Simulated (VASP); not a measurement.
# GdAl (Pm-3m) in VASP: single point with LDA

Aim: the single point of GdAl with LDA.

All numbers are computed with VASP 6.6.1; they aren't measurements. Logs are shortened: lines on timing, memory, paths and dates and some standing lists are left out, and cuts for length are marked.

### 1 Starting point

It takes space group Pm-3m (No. 221, cubic). The conventional cell has a = 3.628 Å, b = 3.628 Å, c = 3.628 Å, α = 90.00°, β = 90.00°, γ = 90.00°. Around Gd (site symmetry m-3m) lie 8 Al at 3.14 Å. Al (site symmetry m-3m) is surrounded by 8 Gd at 3.14 Å.

The cell comes from a database or a generator and needn't be the stable form of this composition.

### 2 Single point, LDA, collinear spin, typed start

File INCAR:

```
ALGO = Normal
EDIFF = 1E-6
ENCUT = 520
GGA = CA
ISIF = 2
ISMEAR = -1
ISPIN = 2
LASPH = True
LCHARG = True
LELF = True
LMAXMIX = 6
LORBIT = 11
LREAL = False
LVHAR = True
LWAVE = False
MAGMOM = 7 0
NBANDS = 22
NELM = 150
PREC = Accurate
SIGMA = 0.05
```

File KPOINTS:

```
k-points
0
Gamma
  10 10 10
```

File POSCAR:

```
GdAl
1.0
    3.6279641300      0.0000000000      0.0000000000
    0.0000000000      3.6279641300      0.0000000000
    0.0000000000      0.0000000000      3.6279641300
Gd Al
1 1
Direct
    0.0000000000      0.0000000000      0.0000000000
    0.5000000000      0.5000000000      0.5000000000
```

Potentials or basis: VASP PAW PBE potentials, release 64 (Gd, Al).

On the command line:

```console
$ cat potpaw_PBE.64/Gd/POTCAR potpaw_PBE.64/Al/POTCAR > POTCAR
$ mpirun -np 1 vasp_std > vasp.out
```

OUTCAR:

```text
EDIFF = 1E-6
   ENCUT = 520
   GGA = CA
   ISIF = 2
   ISMEAR = -1
   ISPIN = 2
   LASPH = True
   LORBIT = 11
   LREAL = False
   NELM = 150
   PREC = Accurate

 ion  position               nearest neighbor table
   1  0.000  0.000  0.000-   2 3.14   2 3.14   2 3.14   2 3.14   2 3.14   2 3.14   2 3.14   2 3.14

   2  0.500  0.500  0.500-   1 3.14   1 3.14   1 3.14   1 3.14   1 3.14   1 3.14   1 3.14   1 3.14

  LATTYP: Found a simple cubic cell.
 ALAT       =     3.6279641300

  Lattice vectors:

 A1 = (   3.6279641300,   0.0000000000,   0.0000000000)
 A2 = (   0.0000000000,   3.6279641300,   0.0000000000)
 A3 = (   0.0000000000,   0.0000000000,   3.6279641300)

Analysis of symmetry for initial positions (statically):
=====================================================================
 Subroutine PRICEL returns:
 Original cell was already a primitive cell.

 Routine SETGRP: Setting up the symmetry group for a
 simple cubic supercell.

 Subroutine GETGRP returns: Found 48 space group operations
 (whereof 48 operations were pure point group operations)
 out of a pool of 48 trial point group operations.

The static configuration has the point symmetry O_h .

Analysis of symmetry for dynamics (positions and initial velocities):
=====================================================================
 Subroutine PRICEL returns:
 Original cell was already a primitive cell.

 Routine SETGRP: Setting up the symmetry group for a
 simple cubic supercell.

 Subroutine GETGRP returns: Found 48 space group operations
 (whereof 48 operations were pure point group operations)
 out of a pool of 48 trial point group operations.

The dynamic configuration has the point symmetry O_h .

Analysis of structural, dynamic, and magnetic symmetry:
=====================================================================
 Subroutine PRICEL returns:
 Original cell was already a primitive cell.

 Routine SETGRP: Setting up the symmetry group for a
 simple cubic supercell.

 Subroutine GETGRP returns: Found 48 space group operations
 (whereof 48 operations were pure point group operations)
 out of a pool of 48 trial point group operations.

The overall configuration has the point symmetry O_h .

 Subroutine INISYM returns: Found 48 space group operations
 (whereof 48 operations are pure point group operations),
 and found     1 'primitive' translations

----------------------------------------------------------------------------------------

                                     Primitive cell

  volume of cell :      47.7517

  direct lattice vectors                    reciprocal lattice vectors
     3.627964130  0.000000000  0.000000000     0.275636683  0.000000000  0.000000000
     0.000000000  3.627964130  0.000000000     0.000000000  0.275636683  0.000000000
     0.000000000  0.000000000  3.627964130     0.000000000  0.000000000  0.275636683

  length of vectors
     3.627964130  3.627964130  3.627964130     0.275636683  0.275636683  0.275636683

  position of ions in fractional coordinates (direct lattice)
     0.000000000  0.000000000  0.000000000
     0.500000000  0.500000000  0.500000000

  ion indices of the primitive-cell ions
   primitive index   ion index
                 1           1
                 2           2

----------------------------------------------------------------------------------------

 KPOINTS: k-points

Automatic generation of k-mesh.
 Grid dimensions read from file:
 generate k-points for:   10   10   10

 Generating k-lattice:

  Cartesian coordinates                     Fractional coordinates (reciprocal lattice)
     0.027563668  0.000000000  0.000000000     0.100000000  0.000000000  0.000000000
     0.000000000  0.027563668  0.000000000     0.000000000  0.100000000  0.000000000
     0.000000000  0.000000000  0.027563668     0.000000000  0.000000000  0.100000000

  Length of vectors
     0.027563668  0.027563668  0.027563668

  Shift w.r.t. Gamma in fractional coordinates (k-lattice)
     0.000000000  0.000000000  0.000000000

 Subroutine IBZKPT returns following result:
 ===========================================

 Found     56 irreducible k-points:

 Following reciprocal coordinates:
            Coordinates               Weight
  0.000000  0.000000  0.000000      1.000000
  0.100000  0.000000  0.000000      6.000000
  0.200000  0.000000  0.000000      6.000000
  0.300000  0.000000  0.000000      6.000000
  0.400000  0.000000  0.000000      6.000000
  0.500000  0.000000  0.000000      3.000000
[... 16 lines left out ...]
  0.200000  0.100000  0.100000     24.000000
  0.300000  0.100000  0.100000     24.000000
 [... further k-points ...]
   k-points           NKPTS =     56   k-points in BZ     NKDIM =     56   number of bands    NBANDS=     22
   number of dos      NEDOS =    301   number of ions     NIONS =      2
   total plane-waves  NPLWV =  21952
   dimension x,y,z NGX =    28 NGY =   28 NGZ =   28
   dimension x,y,z NGXF=    56 NGYF=   56 NGZF=   56
   ions per type =               1   1
   NGX,Y,Z   is equivalent  to a cutoff of  12.83, 12.83, 12.83 a.u.
   NGXF,Y,Z  is equivalent  to a cutoff of  25.66, 25.66, 25.66 a.u.
 SYSTEM =  unknown system
   PREC   = accura    normal or accurate (medium, high low for compatibility)
   ISTART =      0    job   : 0-new  1-cont  2-samecut
   ICHARG =      2    charge: 1-file 2-atom 10-const
   ISPIN  =      2    spin polarized calculation?
   LNONCOLLINEAR =      F non collinear calculations
   LSORBIT =      F    spin-orbit coupling
   LASPH  =      T    aspherical Exc in radial PAW
   ENCUT  =  520.0 eV  38.22 Ry    6.18 a.u.   6.75  6.75  6.75*2*pi/ulx,y,z
   NELM   =    150;   NELMIN=  2; NELMDL= -5     # of ELM steps
   EDIFF  = 0.1E-05   stopping-criterion for ELM
   LREAL  =      F    real-space projection
   EDIFFG = 0.1E-04   stopping-criterion for IOM
   NSW    =      0    number of steps for IOM
   IBRION =     -1    ionic relax: 0-MD 1-quasi-New 2-CG
   NFREE  =      0    steps in history (QN), initial steepest desc. (CG)
   ISIF   =      2    stress and relaxation
   ISYM   =      2    0-nonsym 1-usesym 2-fastsym
   POTIM  = 0.5000    time-step for ionic-motion
   TEBEG  =    0.0;   TEEND  =   0.0 temperature during run
   PSTRESS=    0.0 pullay stress
   NELECT =      21.0000    total number of electrons
   NUPDOWN=      -1.0000    fix difference up-down
   EMIN   =  10.00;   EMAX   =-10.00  energy-range for DOS
   EFERMI =   0.00;   METHOD = LEGACY
   ISMEAR =    -1;   SIGMA  =   0.05  broadening in eV -4-tet -1-fermi 0-gaus
   EFERMI_NEDOS =   21; number of points for ismear=-14 and -15
   IALGO  =     38    algorithm
   IMIX   =      4    mixing-type and parameters
     AMIX     =   0.40;   BMIX     =  1.00
     AMIX_MAG =   1.60;   BMIX_MAG =  1.00
  volume/ion in A,a.u.               =      23.88       161.12
  Fermi-wavevector in a.u.,A,eV,Ry     =   1.244949  2.352613 21.087648  1.549898
  Thomas-Fermi vector in A             =   2.379193
   LORBIT       =     11    0 simple, 1 ext, 2 COOP (PROOUT), +10 PAW based schemes
   GGA     = CA    functional components
   LHFCALC =     F    Hartree Fock is set to
   AEXX    =    0.0000 exact exchange contribution
   IVDW    =     0    specifies the selected vdW correction
   LEPSILON=     F    determine dielectric tensor
   LRPA    =     F    only Hartree local field effects (RPA)
 spin polarized calculation
  energy-cutoff  :      520.00
  volume of cell :       47.75
 maximum number of plane-waves:      1328
 NGX is ok and might be reduce to    28
   NGX = 13   NGY = 13   NGZ = 13

 number of electron      21.0000012 magnetization       7.0048143

 Free energy of the ion-electron system (eV)
  ---------------------------------------------------
  ext. energy  EPLUGINS =         0.00000000
  ---------------------------------------------------
  free energy    TOTEN  =       -16.67133625 eV

  energy without entropy =      -16.66065680  energy(sigma->0) =      -16.66599652

 E-fermi :   4.4523     XC(G=0): -10.4785

 val. band max:        4.4296784845   @ k =   0.3000   0.3000   0.3000
 cond. band min:       4.4540598580   @ k =   0.5000   0.4000   0.0000
 fundamental gap:      0.0243813735
 Fermi energy:         4.4523448292

 spin component 1

 k-point     1 :       0.0000    0.0000    0.0000
  band No.  band energies     occupation
      1     -40.0768      1.00000
      2     -17.5282      1.00000
      3     -17.5282      1.00000
      4     -17.5282      1.00000
      5      -3.0886      1.00000
      6       0.2406      1.00000
[... 14 lines left out ...]
     21      12.1059      0.00000
     22      14.1268      0.00000
[... 552 lines left out ...]
  band No.  band energies     occupation
      1     -40.0590      1.00000
      2     -17.7880      1.00000
      3     -17.5405      1.00000
      4     -17.5359      1.00000
      5      -1.6336      1.00000
      6       0.1977      1.00000
[... 14 lines left out ...]
     21      11.7994      0.00000
     22      13.8320      0.00000

 [... further k-points ...]

 spin component 2

 k-point     1 :       0.0000    0.0000    0.0000
  band No.  band energies     occupation
      1     -37.2473      1.00000
      2     -15.4330      1.00000
      3     -15.4330      1.00000
      4     -15.4330      1.00000
      5      -2.9182      1.00000
      6       4.0732      0.99949
[... 14 lines left out ...]
     21      12.5524      0.00000
     22      14.4941      0.00000
[... 552 lines left out ...]
  band No.  band energies     occupation
      1     -37.2247      1.00000
      2     -15.7614      1.00000
      3     -15.4482      1.00000
      4     -15.4411      1.00000
      5      -1.4214      1.00000
      6       2.7571      1.00000
[... 14 lines left out ...]
     21      12.1207      0.00000
     22      14.2016      0.00000

 [... further k-points ...]
[... 5 lines left out ...]
  --------------------------------------------------------------------------------------
  -------------------------------------------------------------------------------------
  Total       -1.1332516     -1.1332516     -1.1332516     -0.0000000      0.0000000      0.0000000
  in kB      -38.0231406    -38.0231406    -38.0231406     -0.0000000      0.0000000      0.0000000
  external PRESSURE =     -38.0231406 kB  Pullay stress =       0.0000000 kB

 VOLUME and BASIS-vectors are now :
 -----------------------------------------------------------------------------
  energy-cutoff  :      520.00
  volume of cell :       47.75
      direct lattice vectors                 reciprocal lattice vectors
     3.627964130  0.000000000  0.000000000     0.275636683  0.000000000  0.000000000
     0.000000000  3.627964130  0.000000000     0.000000000  0.275636683  0.000000000
     0.000000000  0.000000000  3.627964130     0.000000000  0.000000000  0.275636683

 POSITION                                       TOTAL-FORCE (eV/Angst)
 -----------------------------------------------------------------------------------
      0.00000      0.00000      0.00000         0.000000      0.000000      0.000000
      1.81398      1.81398      1.81398         0.000000      0.000000      0.000000
 -----------------------------------------------------------------------------------
    total drift:                               -0.000000     -0.000000     -0.000000

  FREE ENERGIE OF THE ION-ELECTRON SYSTEM (eV)
  ---------------------------------------------------
  free  energy   TOTEN  =       -16.6713362471 eV

  energy  without entropy=      -16.6606567986  energy(sigma->0) =      -16.66599652

 total charge

# of ion       s       p       d       f       tot
--------------------------------------------------
    1        2.039   5.561   0.586   7.043  15.229
    2        0.452   0.337   0.000   0.000   0.789
--------------------------------------------------
tot          2.491   5.898   0.586   7.043  16.019

 magnetization (x)

# of ion       s       p       d       f       tot
--------------------------------------------------
    1        0.001  -0.053   0.098   6.728   6.774
    2       -0.012  -0.007   0.000   0.000  -0.019
--------------------------------------------------
tot         -0.012  -0.060   0.098   6.728   6.755
```

It took 1.7 min on 1 thread of Intel Xeon Platinum 8488C (Sapphire Rapids), shared host; peak memory 0.23 GiB.

What came out:

- Free energy: -16.6713 eV
- Pressure: -3.8 GPa
- Band gap on the k mesh: none (metal or under the smearing width)
- Net moment: 7.00 μB per cell
- Site moments: Gd +6.77; Al -0.02 μB
- Valence electrons inside the program's atomic spheres: Gd 15.23; Al 0.79

Levels at points of the mesh, in eV from the Fermi level:
Spin up:
| k point | band 12 | band 13 | band 14 | band 15 | band 16 | band 17 |
| --- | --- | --- | --- | --- | --- | --- |
| (0.00, 0.00, 0.00) | -4.16 | -0.92 | -0.92 | 3.50 | 3.50 | 3.50 |
| (0.50, 0.00, 0.00) | -4.13 | -4.03 | 0.08 | 0.69 | 0.69 | 4.36 |
| (0.50, 0.50, 0.00) | -4.14 | -0.84 | -0.79 | -0.79 | 1.91 | 1.91 |
| (0.50, 0.50, 0.50) | -2.69 | -2.69 | -2.69 | -1.32 | 4.18 | 4.18 |
Spin down:
```
           k point  band 4  band 5  band 6  band 7  band 8  band 9  band 10  band 11
(0.00, 0.00, 0.00)  -19.89   -7.37   -0.38   -0.38    0.47    0.47     0.47     0.55
(0.50, 0.00, 0.00)  -19.84   -4.55   -3.74    0.35    0.51    0.56     0.56     0.60
(0.50, 0.50, 0.00)  -19.79   -4.79   -0.76   -0.76   -0.29    0.45     0.54     0.54
(0.50, 0.50, 0.50)  -20.23   -2.44   -2.44   -2.44   -1.95    0.56     0.56     0.56
```

Caveat: the PAW data sets were made with another functional, which shifts forces and pressure a little; spin-orbit coupling is left out, which moves the levels of the heavy elements; without U or exact exchange the f levels are misplaced, which can shift volumes. The state reached can hang on the start; a lower one may exist.
